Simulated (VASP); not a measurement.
# Zone-centre spectra of BN, part 4 of 6

Wanted: which zone-centre modes of BN show in Raman and infrared light. The cell has space group P6_3/mmc. The start is a cell from a database of measured crystal structures.

VASP 6.6.1, plane waves and PAW; the level of theory is named at each step.

So far. Step 3 (Relaxation): The forces stay under 1e-4 eV/Å, and the volume now lies +16.9 % from that of the session's start. Step 4 (Modes at the zone centre): The mean electronic (clamped-ion) dielectric constant is 3.59. The three acoustic modes come out within 0.094 cm⁻¹ of zero. The relaxed cell has a = 2.513, c = 7.670 Å (conventional setting).

The database entry behind the starting cell differs from later determinations by our own check (about 0.3 % short, minor phase), so it need not match the best structure at ambient conditions.

### 5. Dielectric tensor along a mode, mode (cm-1) 1341.99, amplitude 0.05

This step: PBE, displaced atoms; plane waves and PAW (N, B) (VASP 6.6.1).

The atoms are moved both ways along each mode that the steps below name, by 0.05 amu^½ Å of its normal coordinate; the derivative of the dielectric tensor, times V/4π, is the Raman tensor. Where modes are degenerate one is taken, since partners share the powder averages.

File INCAR:

```
SYSTEM = BN
PREC = Accurate
ENCUT = 520
EDIFF = 1E-08
NELM = 100
ISMEAR = 0
SIGMA = 0.01
LREAL = .FALSE.
ALGO = Normal
GGA = PE
NBANDS = 14
LWAVE = .FALSE.
LCHARG = .FALSE.
KPAR = 2
LEPSILON = .TRUE.
```

File POSCAR:

```
BN
1.0
    2.5127266371      0.0000000000      0.0000000000
   -1.2563633186      2.1760851006      0.0000000000
    0.0000000000      0.0000000000      7.6695127631
N B
2 2
Direct
    0.6658132707      0.3305377304      0.2500000000
    0.3341867293      0.6694622696      0.7500000000
    0.6655610738      0.3297115656      0.7500000000
    0.3344389262      0.6702884344      0.2500000000
```

File KPOINTS:

```
Automatic mesh
0
Gamma
10 10 3
0 0 0
```

PAW data sets: N and B (PBE family, release 64).

Run with:

```console
$ mpirun -np 2 vasp_std
```

The program printed:

```text
[... set-up lines as in an earlier step ...]
 entering main loop
       N       E                     dE             d eps       ncg     rms          rms(c)
DAV:   1     0.616219817541E+02    0.61622E+02   -0.79201E+03  2928   0.103E+03
DAV:   2    -0.342408538741E+02   -0.95863E+02   -0.86292E+02  4072   0.235E+02
DAV:   3    -0.388022258083E+02   -0.45614E+01   -0.45300E+01  3812   0.537E+01
DAV:   4    -0.388491766263E+02   -0.46951E-01   -0.46932E-01  3470   0.598E+00
DAV:   5    -0.388498444961E+02   -0.66787E-03   -0.66770E-03  3812   0.692E-01    0.112E+01
DAV:   6    -0.355862405790E+02    0.32636E+01   -0.66958E+00  3680   0.201E+01    0.504E+00
DAV:   7    -0.352824893401E+02    0.30375E+00   -0.54743E-01  3692   0.574E+00    0.313E+00
DAV:   8    -0.351902969094E+02    0.92192E-01   -0.31102E-01  3464   0.384E+00    0.473E-01
DAV:   9    -0.351866619453E+02    0.36350E-02   -0.17553E-02  3356   0.108E+00    0.196E-01
DAV:  10    -0.351881731038E+02   -0.15112E-02   -0.15616E-03  3206   0.333E-01    0.365E-02
DAV:  11    -0.351883493650E+02   -0.17626E-03   -0.13908E-04  3458   0.101E-01    0.264E-02
DAV:  12    -0.351883665038E+02   -0.17139E-04   -0.38865E-05  3116   0.463E-02    0.341E-03
DAV:  13    -0.351883667865E+02   -0.28267E-06   -0.13144E-06  3860   0.932E-03    0.104E-03
DAV:  14    -0.351883669072E+02   -0.12073E-06   -0.20715E-07  3026   0.360E-03    0.315E-04
DAV:  15    -0.351883669105E+02   -0.32510E-08   -0.42329E-09  2992   0.620E-04
   1 F= -.35188367E+02 E0= -.35188367E+02  d E =-.977782E-15
 Linear response reoptimize wavefunctions to high precision
DAV:   1    -0.351883669085E+02    0.20082E-08   -0.51778E-10  2478   0.252E-04
DAV:   2    -0.351883669084E+02    0.63665E-11   -0.48173E-11  1804   0.660E-05
 Linear response G [H, r] |phi>, progress :
  Direction:   1
       N       E                     dE             d eps       ncg     rms
RMM:   1    -0.590491752662E+02   -0.59049E+02    0.18124E+01  5921   0.676E+01
RMM:   2    -0.592113921468E+02   -0.16222E+00   -0.22908E+00  4815   0.131E+01
RMM:   3    -0.592422886132E+02   -0.30896E-01   -0.21052E-02  5115   0.118E+00
RMM:   4    -0.592435243117E+02   -0.12357E-02   -0.58827E-04  5369   0.189E-01
RMM:   5    -0.592435553255E+02   -0.31014E-04   -0.84615E-06  5377   0.289E-02
RMM:   6    -0.592435575166E+02   -0.21911E-05   -0.75346E-06  5428   0.561E-03
RMM:   7    -0.592435575740E+02   -0.57365E-07    0.75067E-06  5170   0.186E-03
RMM:   8    -0.592435574105E+02    0.16354E-06    0.20869E-05  4077   0.114E-03
RMM:   9    -0.592435574078E+02    0.26458E-08    0.26748E-05  3606   0.105E-03
RMM:  10    -0.592435574197E+02   -0.11922E-07    0.20044E-05  3311   0.103E-03
RMM:  11    -0.592435574333E+02   -0.13584E-07    0.26591E-05  3076   0.102E-03
RMM:  12    -0.592435573949E+02    0.38470E-07    0.41051E-05  2909   0.102E-03
 Linear response G [H, r] |phi>, progress :
  Direction:   2
       N       E                     dE             d eps       ncg     rms
RMM:   1    -0.587034135671E+02   -0.58703E+02    0.18436E+01  5955   0.671E+01
RMM:   2    -0.592382517887E+02   -0.53484E+00   -0.23163E+00  4892   0.131E+01
RMM:   3    -0.592684895062E+02   -0.30238E-01   -0.22442E-02  5094   0.120E+00
RMM:   4    -0.592696325288E+02   -0.11430E-02   -0.63701E-04  5395   0.190E-01
RMM:   5    -0.592696578094E+02   -0.25281E-04   -0.16735E-05  5406   0.284E-02
RMM:   6    -0.592696587583E+02   -0.94887E-06   -0.12861E-08  5444   0.539E-03
RMM:   7    -0.592696592082E+02   -0.44998E-06   -0.28899E-06  5229   0.181E-03
RMM:   8    -0.592696591291E+02    0.79094E-07   -0.17136E-05  4134   0.114E-03
RMM:   9    -0.592696591221E+02    0.70082E-08   -0.14733E-05  3573   0.105E-03
RMM:  10    -0.592696591056E+02    0.16544E-07   -0.70519E-06  3257   0.104E-03
RMM:  11    -0.592696591443E+02   -0.38758E-07    0.46528E-07  3076   0.103E-03
RMM:  12    -0.592696591179E+02    0.26446E-07    0.49278E-06  2901   0.104E-03
 Linear response G [H, r] |phi>, progress :
  Direction:   3
       N       E                     dE             d eps       ncg     rms
RMM:   1    -0.557677896424E+02   -0.55768E+02    0.10913E+02  5422   0.784E+01
RMM:   2    -0.588695636480E+02   -0.31018E+01   -0.16480E+00  4813   0.104E+01
RMM:   3    -0.588939355839E+02   -0.24372E-01   -0.27350E-02  4992   0.104E+00
RMM:   4    -0.588945031670E+02   -0.56758E-03   -0.78037E-04  5186   0.186E-01
RMM:   5    -0.588945167229E+02   -0.13556E-04   -0.23236E-05  5245   0.268E-02
RMM:   6    -0.588945172635E+02   -0.54064E-06   -0.28157E-06  5047   0.570E-03
RMM:   7    -0.588945172835E+02   -0.19956E-07   -0.17758E-06  4413   0.147E-03
RMM:   8    -0.588945173087E+02   -0.25248E-07   -0.19756E-06  4214   0.751E-04
RMM:   9    -0.588945173137E+02   -0.49563E-08   -0.21348E-06  3643   0.609E-04
RMM:  10    -0.588945173113E+02    0.23976E-08   -0.22015E-06  3189   0.589E-04
RMM:  11    -0.588945173159E+02   -0.45687E-08   -0.16520E-06  3094   0.584E-04
RMM:  12    -0.588945173184E+02   -0.25746E-08    0.45259E-07  2797   0.584E-04
 Linear response to external field (no local field effect), progress :
  Direction:   1
       N       E                     dE             d eps       ncg     rms          rms(c)
RMM:   1    -0.373182307301E+00   -0.37318E+00   -0.15853E+00  5626   0.298E+00
RMM:   2    -0.383463947779E+00   -0.10282E-01   -0.37332E-03  4844   0.342E-01
RMM:   3    -0.383509843730E+00   -0.45896E-04   -0.54537E-05  4910   0.331E-02
RMM:   4    -0.383510587241E+00   -0.74351E-06   -0.10227E-06  5282   0.539E-03
RMM:   5    -0.383510599331E+00   -0.12090E-07   -0.27534E-08  4952   0.679E-04
RMM:   6    -0.383510599721E+00   -0.39075E-09   -0.97074E-09  3766   0.134E-04
 change of polarisation eV/A/(eV/A) component  1 :     0.767     0.003     0.003
 dielectric tensor                  component  1 :     4.310     0.014     0.011
 Linear response to external field (no local field effect), progress :
  Direction:   2
       N       E                     dE             d eps       ncg     rms          rms(c)
RMM:   1    -0.387740383658E+00   -0.38774E+00   -0.16903E+00  5696   0.301E+00
RMM:   2    -0.398249415037E+00   -0.10509E-01   -0.39034E-03  4885   0.344E-01
RMM:   3    -0.398296662684E+00   -0.47248E-04   -0.54590E-05  4988   0.334E-02
RMM:   4    -0.398297377170E+00   -0.71449E-06   -0.10245E-06  5260   0.524E-03
RMM:   5    -0.398297389047E+00   -0.11877E-07   -0.33357E-08  4950   0.682E-04
RMM:   6    -0.398297389377E+00   -0.33000E-09   -0.15814E-08  3757   0.145E-04
 change of polarisation eV/A/(eV/A) component  2 :     0.003     0.797    -0.003
 dielectric tensor                  component  2 :     0.014     4.437    -0.011
 Linear response to external field (no local field effect), progress :
  Direction:   3
       N       E                     dE             d eps       ncg     rms          rms(c)
RMM:   1    -0.180172356512E+00   -0.18017E+00   -0.32386E-01  5781   0.226E+00
RMM:   2    -0.182868772769E+00   -0.26964E-02   -0.27118E-03  4841   0.387E-01
RMM:   3    -0.182889602118E+00   -0.20829E-04   -0.22691E-05  4894   0.288E-02
RMM:   4    -0.182889885435E+00   -0.28332E-06   -0.44260E-07  5102   0.445E-03
RMM:   5    -0.182889889966E+00   -0.45305E-08   -0.87553E-09  4749   0.484E-04
 change of polarisation eV/A/(eV/A) component  3 :     0.003    -0.003     0.366
 dielectric tensor                  component  3 :     0.011    -0.011     2.578
 Linear response to external field, progress :
  Direction:   1
       N       E                     dE             d eps       ncg     rms          rms(c)
RMM:   1    -0.373182307301E+00   -0.37318E+00   -0.15853E+00  5626   0.298E+00
RMM:   2    -0.383463958333E+00   -0.10282E-01   -0.37333E-03  4844   0.342E-01    0.848E-01
RMM:   3    -0.379879877245E+00    0.35841E-02   -0.56674E-03  4945   0.516E-01    0.502E-01
RMM:   4    -0.395648004308E+00   -0.15768E-01   -0.80394E-03  4964   0.622E-01    0.827E-02
RMM:   5    -0.399018936833E+00   -0.33709E-02   -0.21278E-04  5001   0.110E-01    0.899E-03
RMM:   6    -0.399257159632E+00   -0.23822E-03   -0.51290E-06  5291   0.142E-02    0.413E-03
RMM:   7    -0.399497744331E+00   -0.24058E-03   -0.12945E-06  4995   0.785E-03    0.426E-04
RMM:   8    -0.399504179592E+00   -0.64353E-05   -0.10445E-07  5409   0.926E-04    0.186E-04
RMM:   9    -0.399508087818E+00   -0.39082E-05   -0.28087E-08  5005   0.517E-04    0.554E-05
RMM:  10    -0.399508420479E+00   -0.33266E-06   -0.15856E-08  4156   0.116E-04    0.930E-06
 change of polarisation eV/A/(eV/A) component  1 :     0.749     0.003     0.003
 dielectric tensor                  component  1 :     4.230     0.013     0.011
 Linear response to external field, progress :
  Direction:   2
       N       E                     dE             d eps       ncg     rms          rms(c)
RMM:   1    -0.387740383658E+00   -0.38774E+00   -0.16903E+00  5696   0.301E+00
RMM:   2    -0.398249427768E+00   -0.10509E-01   -0.39035E-03  4885   0.344E-01    0.857E-01
RMM:   3    -0.394150825723E+00    0.40986E-02   -0.61663E-03  5002   0.539E-01    0.505E-01
RMM:   4    -0.410135893419E+00   -0.15985E-01   -0.86711E-03  5023   0.643E-01    0.861E-02
RMM:   5    -0.413749642883E+00   -0.36137E-02   -0.23056E-04  5065   0.110E-01    0.970E-03
RMM:   6    -0.414007358581E+00   -0.25772E-03    0.65093E-06  5352   0.141E-02    0.499E-03
RMM:   7    -0.414294555323E+00   -0.28720E-03   -0.38759E-07  4982   0.915E-03    0.453E-04
RMM:   8    -0.414299687549E+00   -0.51322E-05   -0.63143E-07  5404   0.109E-03    0.202E-04
RMM:   9    -0.414304368743E+00   -0.46812E-05    0.56546E-07  4997   0.551E-04    0.671E-05
RMM:  10    -0.414305082461E+00   -0.71372E-06    0.36910E-07  4256   0.132E-04    0.981E-06
 change of polarisation eV/A/(eV/A) component  2 :     0.003     0.777    -0.003
 dielectric tensor                  component  2 :     0.013     4.351    -0.011
 Linear response to external field, progress :
  Direction:   3
       N       E                     dE             d eps       ncg     rms          rms(c)
RMM:   1    -0.180172356512E+00   -0.18017E+00   -0.32386E-01  5781   0.226E+00
RMM:   2    -0.182868772854E+00   -0.26964E-02   -0.27118E-03  4841   0.387E-01    0.672E-01
RMM:   3    -0.149500124889E+00    0.33369E-01   -0.27933E-02  4407   0.976E-01    0.330E-01
RMM:   4    -0.150376491612E+00   -0.87637E-03   -0.24930E-02  4692   0.910E-01    0.114E-01
RMM:   5    -0.156907702505E+00   -0.65312E-02   -0.71627E-04  4851   0.186E-01    0.155E-02
RMM:   6    -0.157151148606E+00   -0.24345E-03   -0.33769E-05  5022   0.267E-02    0.678E-03
RMM:   7    -0.157483255441E+00   -0.33211E-03   -0.36917E-06  4954   0.121E-02    0.163E-03
RMM:   8    -0.157525657759E+00   -0.42402E-04   -0.38102E-07  4879   0.316E-03    0.416E-04
RMM:   9    -0.157520173913E+00    0.54838E-05   -0.35422E-08  5107   0.106E-03    0.573E-05
RMM:  10    -0.157519613065E+00    0.56085E-06   -0.23900E-09  4658   0.159E-04    0.273E-05
RMM:  11    -0.157519957722E+00   -0.34466E-06   -0.60116E-10  3822   0.864E-05    0.367E-06
 change of polarisation eV/A/(eV/A) component  3 :     0.003    -0.003     0.277
 dielectric tensor                  component  3 :     0.011    -0.011     2.194
 Born effective charges drift removed
```

Wall time 4.1 min (2 MPI ranks of AMD EPYC 7R13 (Zen 3), shared host); peak memory 0.53 GiB; 7.3 min of CPU time.

OUTCAR, selected parts (step 5):

```text
   k-points           NKPTS =    104   k-points in BZ     NKDIM =    104   number of bands    NBANDS=     14

   NELECT =      16.0000    total number of electrons

  Total       -0.3033027      0.3771749      0.0707481      0.0721500      0.0000000      0.0000000
  in kB      -11.5877210     14.4100161      2.7029405      2.7564988      0.0000000      0.0000000
  external PRESSURE =       1.8417452 kB  Pullay stress =       0.0000000 kB

 POSITION                                       TOTAL-FORCE (eV/Angst)
 -----------------------------------------------------------------------------------
      1.25773      0.71928      1.91738        -0.121449      0.576001     -0.000000
     -0.00137      1.45681      5.75213         0.121449     -0.576001      0.000000
      1.25814      0.71748      5.75213        -0.121445      0.575978      0.000000
     -0.00177      1.45860      1.91738         0.121445     -0.575978      0.000000
 -----------------------------------------------------------------------------------
    total drift:                                0.000000     -0.000000     -0.000000

 MACROSCOPIC STATIC DIELECTRIC TENSOR (including local field effects in DFT)
 ------------------------------------------------------
           4.230344     0.012929     0.000000
           0.012935     4.351034     0.000000
           0.000000     0.000000     2.194330
 ------------------------------------------------------

 BORN EFFECTIVE CHARGES (including local field effects) (in |e|, cummulative output)
 ---------------------------------------------------------------------------------
 ion    1
    1    -2.65555    -0.01223     0.00000
    2    -0.01222    -2.76930     0.00000
    3     0.00000     0.00000    -0.55021
 ion    2
    1    -2.65555    -0.01223     0.00000
    2    -0.01222    -2.76930     0.00000
    3     0.00000     0.00000    -0.55021
 ion    3
    1     2.65555     0.01223     0.00000
    2     0.01222     2.76930     0.00000
    3     0.00000     0.00000     0.55021
 ion    4
    1     2.65555     0.01223     0.00000
    2     0.01222     2.76930     0.00000
    3     0.00000     0.00000     0.55021

[... 5 parts as in an earlier step ...]

[... 6 further parts left out ...]
```

Numbers from this step:

```
Fermi energy                   : 1.146 eV
pressure                       : 0.1842 GPa
gap on the k-mesh              : 4.442 eV
least direct gap on the k-mesh : 4.814 eV
```

Electronic dielectric tensor with local fields:

```
4.23 0.01 0.00
0.01 4.35 0.00
0.00 0.00 2.19
```

Born effective charge (e), principal values of the symmetric part by kind of site:

```csv
atom,atoms with these values,low,middle,high,mean
N1,2,-2.77,-2.65,-0.55,-1.99
B3,2,0.55,2.65,2.77,1.99
```

In full for B3:

```
2.66 0.01 0.00
0.01 2.77 0.00
0.00 0.00 0.55
```

The principal values of the electronic dielectric tensor with local fields are 2.19, 4.23 and 4.35. Mean Born effective charge: N1 -1.99, B3 1.99 e.

### 6. Dielectric tensor along a mode, mode (cm-1) 1341.99, amplitude -0.05

The same response, for the next move.

INCAR is that of step 5.

File POSCAR:

```
BN
1.0
    2.5127266371      0.0000000000      0.0000000000
   -1.2563633186      2.1760851006      0.0000000000
    0.0000000000      0.0000000000      7.6695127631
N B
2 2
Direct
    0.6675200627      0.3361289362      0.2500000000
    0.3324799373      0.6638710638      0.7500000000
    0.6677722596      0.3369551010      0.7500000000
    0.3322277404      0.6630448990      0.2500000000
```

KPOINTS is that of step 5.

Run with:

```console
$ mpirun -np 2 vasp_std
```

The program printed:

```text
[... set-up lines as in an earlier step ...]
 entering main loop
       N       E                     dE             d eps       ncg     rms          rms(c)
DAV:   1     0.615891127639E+02    0.61589E+02   -0.79203E+03  2928   0.103E+03
DAV:   2    -0.342835678248E+02   -0.95873E+02   -0.86291E+02  4058   0.235E+02
DAV:   3    -0.388036503369E+02   -0.45201E+01   -0.44892E+01  3830   0.534E+01
DAV:   4    -0.388493043147E+02   -0.45654E-01   -0.45639E-01  3440   0.590E+00
[...]
DAV:  13    -0.351885590306E+02   -0.28120E-06   -0.13214E-06  3806   0.936E-03    0.103E-03
DAV:  14    -0.351885591525E+02   -0.12191E-06   -0.20565E-07  3098   0.359E-03    0.317E-04
DAV:  15    -0.351885591553E+02   -0.28065E-08   -0.40941E-09  3010   0.609E-04
   1 F= -.35188559E+02 E0= -.35188559E+02  d E =-.146855E-75
 Linear response reoptimize wavefunctions to high precision
DAV:   1    -0.351885591532E+02    0.20827E-08   -0.53920E-10  2470   0.253E-04
DAV:   2    -0.351885591532E+02    0.16144E-10   -0.52687E-11  1846   0.697E-05
 Linear response G [H, r] |phi>, progress :
  Direction:   1
[...]
RMM:   9    -0.399753282908E+00   -0.56308E-05   -0.24717E-07  4937   0.470E-04    0.269E-05
RMM:  10    -0.399752960249E+00    0.32266E-06   -0.14982E-07  3742   0.793E-05    0.835E-06
 change of polarisation eV/A/(eV/A) component  2 :    -0.003     0.749    -0.003
 dielectric tensor                  component  2 :    -0.014     4.232    -0.011
 Linear response to external field, progress :
  Direction:   3
       N       E                     dE             d eps       ncg     rms          rms(c)
RMM:   1    -0.180177790942E+00   -0.18018E+00   -0.32352E-01  5794   0.226E+00
RMM:   2    -0.182869379903E+00   -0.26916E-02   -0.27127E-03  4836   0.387E-01    0.672E-01
RMM:   3    -0.149504596131E+00    0.33365E-01   -0.27971E-02  4410   0.976E-01    0.330E-01
RMM:   4    -0.150371763159E+00   -0.86717E-03   -0.24866E-02  4695   0.910E-01    0.114E-01
[...]
RMM:   9    -0.157520850194E+00    0.56366E-05   -0.35704E-08  5091   0.105E-03    0.567E-05
RMM:  10    -0.157520319415E+00    0.53078E-06   -0.22128E-09  4664   0.154E-04    0.271E-05
RMM:  11    -0.157520681289E+00   -0.36187E-06   -0.46772E-10  3821   0.814E-05    0.370E-06
 change of polarisation eV/A/(eV/A) component  3 :     0.003    -0.002     0.277
 dielectric tensor                  component  3 :     0.011    -0.011     2.194
 Born effective charges drift removed
```

Wall time 4.2 min (2 MPI ranks); peak memory 0.53 GiB; 7.5 min of CPU time.

Parts of OUTCAR (step 6):

```text
  Total        0.3640047     -0.2914955      0.0707309     -0.0780551      0.0000000      0.0000000
  in kB       13.9068454    -11.1366247      2.7022829     -2.9821066      0.0000000      0.0000000
  external PRESSURE =       1.8241679 kB  Pullay stress =       0.0000000 kB

 POSITION                                       TOTAL-FORCE (eV/Angst)
 -----------------------------------------------------------------------------------
      1.25500      0.73145      1.91738         0.132396     -0.552871      0.000000
      0.00137      1.44464      5.75213        -0.132396      0.552871      0.000000
      1.25459      0.73324      5.75213         0.132387     -0.552871      0.000000
      0.00177      1.44284      1.91738        -0.132387      0.552871      0.000000
 -----------------------------------------------------------------------------------
    total drift:                                0.000000     -0.000000     -0.000000

 MACROSCOPIC STATIC DIELECTRIC TENSOR (including local field effects in DFT)
 ------------------------------------------------------
           4.349283    -0.013796     0.000000
          -0.013798     4.232225     0.000000
           0.000000     0.000000     2.194336
 ------------------------------------------------------

[... 2 parts as in an earlier step ...]
```

Electronic dielectric tensor with local fields:

```
 4.35 -0.01  0.00
-0.01  4.23  0.00
 0.00  0.00  2.19
```

Between the two moves along the mode at 1342 cm⁻¹ the tensors differ most in xx: forward less backward gives -0.1189.

[end of part 4 of 6]

[Lines on the potential files, build, host, timing and source positions are cut from VASP's logs without a mark.]

[Logs are printed without paths, hosts, clocks, repeated set-up lines and the standing remarks that a program may print on its own settings, such as how far it seeks lower states.]

[Hosts, paths, dates, database ids (printed as entryN), source tags and the programs' standing remarks are cut or masked in the printed files.]
